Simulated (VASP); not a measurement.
# LuF3 (P-3m1) in VASP: notebook

The runs below take LuF3 through single point, relaxation of cell and atoms, with LDA.

Program: VASP 6.6.1. These are calculated values, not measurements. Logs are shortened: lines on timing, memory, paths and dates and some standing lists are left out, and cuts for length are marked.

## 1. The cell of the first run

It takes space group P-3m1 (No. 164, trigonal). The conventional cell has a = 3.799 Å, b = 3.799 Å, c = 4.211 Å, α = 90.00°, β = 90.00°, γ = 120.00°. Lu (site symmetry -3m) has 8 F at 2.11 to 2.24 Å within 2.8 Å. F (site symmetry 3m) has 3 Lu at 2.24 Å and 6 F at 2.39 to 2.73 Å within 3.0 Å. Within 2.8 Å of F (site symmetry -3m) lie 2 Lu at 2.11 Å and 6 F at 2.73 Å.

## 2. Single point, LDA

INCAR

```
SYSTEM = LuF3
PREC = Accurate
ENCUT = 520
EDIFF = 1E-7
ISMEAR = 0
SIGMA = 0.02
LREAL = .FALSE.
LASPH = .TRUE.
NELM = 60
ALGO = Normal
ISIF = 2
LWAVE = .FALSE.
LCHARG = .FALSE.
GGA = CA
NBANDS = 31
```

KPOINTS

```
Automatic mesh
0
G
  9 9 6
  0 0 0
```

POSCAR

```
LuF3
1.0
    3.7986809333      0.0000000000      0.0000000000
   -1.8993404666      3.2897541891      0.0000000000
    0.0000000000      0.0000000000      4.2108883720
Lu F
1 3
Direct
    0.0000000000      0.0000000000      0.5000000000
    0.3333333333      0.6666666667      0.6124557621
    0.6666666667      0.3333333333      0.3875442379
    0.0000000000      0.0000000000      0.0000000000
```

Potentials or basis: VASP PAW PBE potentials, release 64 (Lu, F).

Started as:

```console
$ cat potpaw_PBE.64/Lu/POTCAR potpaw_PBE.64/F/POTCAR > POTCAR
$ mpirun -np 1 vasp_std > vasp.out
```

OUTCAR:

```text
SYSTEM = LuF3
   PREC = Accurate
   ENCUT = 520
   EDIFF = 1E-7
   ISMEAR = 0
   LREAL = .FALSE.
   LASPH = .TRUE.
   NELM = 60
   ISIF = 2
   GGA = CA

 ion  position               nearest neighbor table
   1  0.000  0.000  0.500-   4 2.11   4 2.11   2 2.24   3 2.24   2 2.24   3 2.24   3 2.24   2 2.24

   2  0.333  0.667  0.612-   1 2.24   1 2.24   1 2.24
   3  0.667  0.333  0.388-   1 2.24   1 2.24   1 2.24
   4  0.000  0.000  0.000-   1 2.11   1 2.11

  LATTYP: Found a hexagonal cell.
 ALAT       =     3.7986809333
 C/A-ratio  =     1.1085133092

  Lattice vectors:

 A1 = (   3.7986809333,   0.0000000000,   0.0000000000)
 A2 = (  -1.8993404666,   3.2897541891,   0.0000000000)
 A3 = (   0.0000000000,   0.0000000000,   4.2108883720)

Analysis of symmetry for initial positions (statically):
=====================================================================
 Subroutine PRICEL returns:
 Original cell was already a primitive cell.

 Routine SETGRP: Setting up the symmetry group for a
 hexagonal supercell.

 Subroutine GETGRP returns: Found 12 space group operations
 (whereof 12 operations were pure point group operations)
 out of a pool of 24 trial point group operations.

The static configuration has the point symmetry D_3d.

Analysis of symmetry for dynamics (positions and initial velocities):
=====================================================================
 Subroutine PRICEL returns:
 Original cell was already a primitive cell.

 Routine SETGRP: Setting up the symmetry group for a
 hexagonal supercell.

 Subroutine GETGRP returns: Found 12 space group operations
 (whereof 12 operations were pure point group operations)
 out of a pool of 24 trial point group operations.

The dynamic configuration has the point symmetry D_3d.

 Subroutine INISYM returns: Found 12 space group operations
 (whereof 12 operations are pure point group operations),
 and found     1 'primitive' translations

----------------------------------------------------------------------------------------

                                     Primitive cell

  volume of cell :      52.6223

  direct lattice vectors                    reciprocal lattice vectors
     3.798680933  0.000000000  0.000000000     0.263249275  0.151987040  0.000000000
[... 86 lines left out ...]
   LSORBIT =      F    spin-orbit coupling
   LASPH  =      T    aspherical Exc in radial PAW
   ENCUT  =  520.0 eV  38.22 Ry    6.18 a.u.   7.06  7.06  7.83*2*pi/ulx,y,z
   NELM   =     60;   NELMIN=  2; NELMDL= -5     # of ELM steps
   EDIFF  = 0.1E-06   stopping-criterion for ELM
   LREAL  =      F    real-space projection
   EDIFFG = 0.1E-05   stopping-criterion for IOM
   NSW    =      0    number of steps for IOM
   IBRION =     -1    ionic relax: 0-MD 1-quasi-New 2-CG
   NFREE  =      0    steps in history (QN), initial steepest desc. (CG)
   ISIF   =      2    stress and relaxation
   ISYM   =      2    0-nonsym 1-usesym 2-fastsym
   POTIM  = 0.5000    time-step for ionic-motion
   TEBEG  =    0.0;   TEEND  =   0.0 temperature during run
   PSTRESS=    0.0 pullay stress
   NELECT =      46.0000    total number of electrons
   NUPDOWN=      -1.0000    fix difference up-down
   EMIN   =  10.00;   EMAX   =-10.00  energy-range for DOS
   EFERMI =   0.00;   METHOD = LEGACY
   ISMEAR =     0;   SIGMA  =   0.02  broadening in eV -4-tet -1-fermi 0-gaus
   EFERMI_NEDOS =   21; number of points for ismear=-14 and -15
   IALGO  =     38    algorithm
   IMIX   =      4    mixing-type and parameters
     AMIX     =   0.40;   BMIX     =  1.00
     AMIX_MAG =   1.60;   BMIX_MAG =  1.00
  volume/ion in A,a.u.               =      13.16        88.78
  Fermi-wavevector in a.u.,A,eV,Ry     =   1.565324  2.958033 33.337508  2.450238
  Thomas-Fermi vector in A             =   2.667816
   LORBIT       =      0    0 simple, 1 ext, 2 COOP (PROOUT), +10 PAW based schemes
   GGA     = CA    functional components
   LHFCALC =     F    Hartree Fock is set to
   AEXX    =    0.0000 exact exchange contribution
   IVDW    =     0    specifies the selected vdW correction
   LEPSILON=     F    determine dielectric tensor
   LRPA    =     F    only Hartree local field effects (RPA)
 non-spin polarized calculation
 Gauss-broadening in eV      SIGMA  =   0.02
  energy-cutoff  :      520.00
  volume of cell :       52.62
 maximum number of plane-waves:      1434
   NGX = 15   NGY = 15   NGZ = 15

 number of electron      45.9999979 magnetization

 Free energy of the ion-electron system (eV)
  ---------------------------------------------------
  ext. energy  EPLUGINS =         0.00000000
  ---------------------------------------------------
  free energy    TOTEN  =       -28.48641969 eV

  energy without entropy =      -28.48641969  energy(sigma->0) =      -28.48641969

 E-fermi :  -1.4443     XC(G=0): -10.9516

 val. band max:       -1.5979376754   @ k =   0.3333   0.3333   0.0000
 cond. band min:       4.7365693227   @ k =   0.0000   0.0000   0.0000
 fundamental gap:      6.3345069981
 Fermi energy:        -1.4443359222

 k-point     1 :       0.0000    0.0000    0.0000
  band No.  band energies     occupation
      1     -53.7576      2.00000
      2     -24.9477      2.00000
      3     -24.7181      2.00000
      4     -24.7181      2.00000
      5     -23.0689      2.00000
      6     -21.9459      2.00000
[... 805 lines left out ...]
     30      11.9390      0.00000
     31      13.1783      0.00000

 [... further k-points ...]

------------------------ aborting loop because EDIFF is reached ----------------------------------------

  FORCE on cell =-STRESS in cart. coord.  units (eV):
  Direction    XX          YY          ZZ          XY          YZ          ZX
  --------------------------------------------------------------------------------------
  -------------------------------------------------------------------------------------
  Total        0.2969724      0.2969724      0.4222419      0.0000000      0.0000000     -0.0000000
  in kB        9.0418380      9.0418380     12.8558827      0.0000000      0.0000000     -0.0000000
  external PRESSURE =      10.3131863 kB  Pullay stress =       0.0000000 kB

 VOLUME and BASIS-vectors are now :
 -----------------------------------------------------------------------------
  energy-cutoff  :      520.00
  volume of cell :       52.62
      direct lattice vectors                 reciprocal lattice vectors
     3.798680933  0.000000000  0.000000000     0.263249275  0.151987040  0.000000000
    -1.899340467  3.289754189  0.000000000     0.000000000  0.303974079  0.000000000
     0.000000000  0.000000000  4.210888372     0.000000000  0.000000000  0.237479580

 POSITION                                       TOTAL-FORCE (eV/Angst)
 -----------------------------------------------------------------------------------
      0.00000      0.00000      2.10544         0.000000      0.000000      0.000000
     -0.00000      2.19317      2.57898         0.000000      0.000000      0.038358
      1.89934      1.09658      1.63191        -0.000000     -0.000000     -0.038358
      0.00000      0.00000      0.00000         0.000000      0.000000      0.000000
 -----------------------------------------------------------------------------------
    total drift:                               -0.000000      0.000000      0.000000

  FREE ENERGIE OF THE ION-ELECTRON SYSTEM (eV)
  ---------------------------------------------------
  free  energy   TOTEN  =       -28.4864196929 eV

  energy  without entropy=      -28.4864196929  energy(sigma->0) =      -28.48641969
```

OSZICAR:

```text
N       E                     dE             d eps       ncg     rms          rms(c)
DAV:   1     0.360995398097E+03    0.36100E+03   -0.20424E+04  5774   0.463E+03
DAV:   2     0.839489267990E+01   -0.35260E+03   -0.32783E+03  5100   0.702E+02
DAV:   3    -0.282832930501E+02   -0.36678E+02   -0.36205E+02  4760   0.142E+02
DAV:   4    -0.303652078369E+02   -0.20819E+01   -0.20734E+01  5650   0.286E+01
DAV:   5    -0.304057811838E+02   -0.40573E-01   -0.40551E-01  4854   0.388E+00    0.124E+01
DAV:   6    -0.284990512766E+02    0.19067E+01   -0.49788E+00  5744   0.376E+01    0.698E+00
DAV:   7    -0.285205726375E+02   -0.21521E-01   -0.97688E-01  4518   0.679E+00    0.402E+00
DAV:   8    -0.285004893897E+02    0.20083E-01   -0.23478E-01  5706   0.106E+01    0.898E-01
DAV:   9    -0.284852699951E+02    0.15219E-01   -0.50249E-02  5916   0.758E+00    0.192E-01
DAV:  10    -0.284864065265E+02   -0.11365E-02   -0.12089E-02  4491   0.728E-01    0.107E-01
DAV:  11    -0.284864292765E+02   -0.22750E-04   -0.24783E-04  5581   0.332E-01    0.463E-02
DAV:  12    -0.284864237224E+02    0.55541E-05   -0.10110E-04  5551   0.265E-01    0.209E-02
DAV:  13    -0.284864188553E+02    0.48671E-05   -0.22261E-05  5876   0.124E-01    0.392E-03
DAV:  14    -0.284864198429E+02   -0.98761E-06   -0.83108E-06  5241   0.232E-02    0.403E-03
DAV:  15    -0.284864196880E+02    0.15496E-06   -0.72547E-07  5156   0.134E-02    0.110E-03
DAV:  16    -0.284864196929E+02   -0.49313E-08   -0.62099E-08  2750   0.515E-03
   1 F= -.28486420E+02 E0= -.28486420E+02  d E =-.112340E-29
```

Wall time 86 s (1 thread of Intel Xeon Platinum 8488C (Sapphire Rapids), shared host); peak memory 0.22 GiB.

Results:

| Quantity | Value |
| --- | --- |
| Free energy | -28.4864 eV |
| Pressure | 1.0 GPa |
| Largest force | 0.038 eV/Å |
| Band gap on the k mesh | 6.33 eV, indirect (least direct gap 6.50 eV) |

Forces on the atoms (eV/Å):
```
Lu   0.000  0.000  0.000
F    0.000  0.000  0.038
F    0.000  0.000 -0.038
F    0.000  0.000  0.000
```

Levels at points of the mesh, in eV from the valence-band top:
| k point | band 20 | band 21 | band 22 | band 23 | band 24 | band 25 | band 26 | band 27 |
| --- | --- | --- | --- | --- | --- | --- | --- | --- |
| (0.00, 0.00, 0.00) | -0.74 | -0.39 | -0.39 | -0.16 | 6.33 | 7.54 | 7.54 | 10.67 |
| (0.00, 0.00, 0.50) | -0.80 | -0.71 | -0.59 | -0.59 | 8.56 | 8.56 | 8.95 | 9.18 |

Caveat: the PAW data sets were made with another functional, which shifts forces and pressure a little; spin-orbit coupling is left out, which moves the levels of the heavy elements.

## 3. Relaxation of cell and atoms, LDA

This run uses another cell than the first one, of 13.26 Å³/atom, 1.008 times its volume.

INCAR

```
SYSTEM = LuF3
PREC = Accurate ; ENCUT = 600
EDIFF = 1E-7 ; ISMEAR = 0
SIGMA = 0.02 ; LREAL = .False.
LASPH = .True. ; NELM = 100
ALGO = Normal ; ISIF = 3
LWAVE = .False. ; LCHARG = .False.
GGA = CA ; IBRION = 2
NSW = 100 ; EDIFFG = -0.005
```

KPOINTS

```
Automatic mesh
0
Gamma
  9 9 6
  0 0 0
```

POSCAR

```
LuF3
1.0
    3.8158860000      0.0000000000      0.0000000000
   -1.9079430000      3.3046540000      0.0000000000
    0.0000000000      0.0000000000      4.2071870000
Lu F
1 3
Direct
    0.0000000000      0.0000000000      0.5000000000
    0.3333330000      0.6666670000      0.6099890000
    0.6666670000      0.3333330000      0.3900110000
    0.0000000000      0.0000000000      0.0000000000
```

Potentials or basis: VASP PAW PBE potentials, release 64 (Lu, F).

Started as:

```console
$ cat potpaw_PBE.64/Lu/POTCAR potpaw_PBE.64/F/POTCAR > POTCAR
$ mpirun -np 1 vasp_std > vasp.out
```

It took 15 min on 1 thread of Intel Xeon Platinum 8488C (Sapphire Rapids), shared host; peak memory 0.24 GiB.

Results (log left out):

```
Free energy                            : -28.4936 eV
Relaxed volume                         : 13.25 Å³/atom
Relaxed cell                           : a = 3.806 Å, b = 3.806 Å, c = 4.224 Å, α = 90.00°, β = 90.00°, γ = 120.00°
Space group after relaxing (to 0.05 Å) : P-3m1 (No. 164)
Energy gained by relaxing              : 0.4 meV/atom
Ionic steps                            : 11
Pressure after relaxing                : 0.0 GPa
Band gap on the k mesh                 : 6.34 eV, indirect (least direct gap 6.51 eV)
```

Step by step:
```
step  energy change (eV)  largest force (eV/Å)  pressure (GPa)  volume (Å³)
   1              0.0000                0.0247            0.29        53.05
   2             -0.0009                0.0227           -0.31        53.24
   3             -0.0011                0.0232           -0.18        53.19
   4             -0.0012                0.0288            0.03        53.09
   5             -0.0012                0.0312            0.11        53.06
   6             -0.0012                0.0268            0.10        53.04
   7             -0.0014                0.0128            0.12        52.98
   8             -0.0012                0.0165            0.12        52.85
   9             -0.0014                0.0051            0.14        52.94
  10             -0.0014                0.0071           -0.16        53.06
  11             -0.0014                0.0004           -0.01        53.00
```

Final structure:
```yaml
crystal:
  lattice:
    - [3.80622, 0.00000, 0.00000]
    - [-1.90311, 3.29629, 0.00000]
    - [0.00000, 0.00000, 4.22401]
  atoms:
    - { symbol: Lu, position: [0.00000, 0.00000, 0.50000] }
    - { symbol: F, position: [0.33333, 0.66667, 0.61300] }
    - { symbol: F, position: [0.66667, 0.33333, 0.38700] }
    - { symbol: F, position: [0.00000, 0.00000, 0.00000] }
```

Levels at points of the mesh, in eV from the valence-band top:
```
           k point  band 19  band 20  band 21  band 22  band 23  band 24  band 25  band 26  band 27
(0.00, 0.00, 0.00)    -0.74    -0.74    -0.38    -0.38    -0.16     6.34     7.56     7.56    10.63
(0.00, 0.00, 0.50)    -0.87    -0.80    -0.71    -0.59    -0.59     8.55     8.55     8.91     9.20
```

Caveat: the PAW data sets were made with another functional, which shifts forces and pressure a little; spin-orbit coupling is left out, which moves the levels of the heavy elements. A k mesh can miss the band edges.
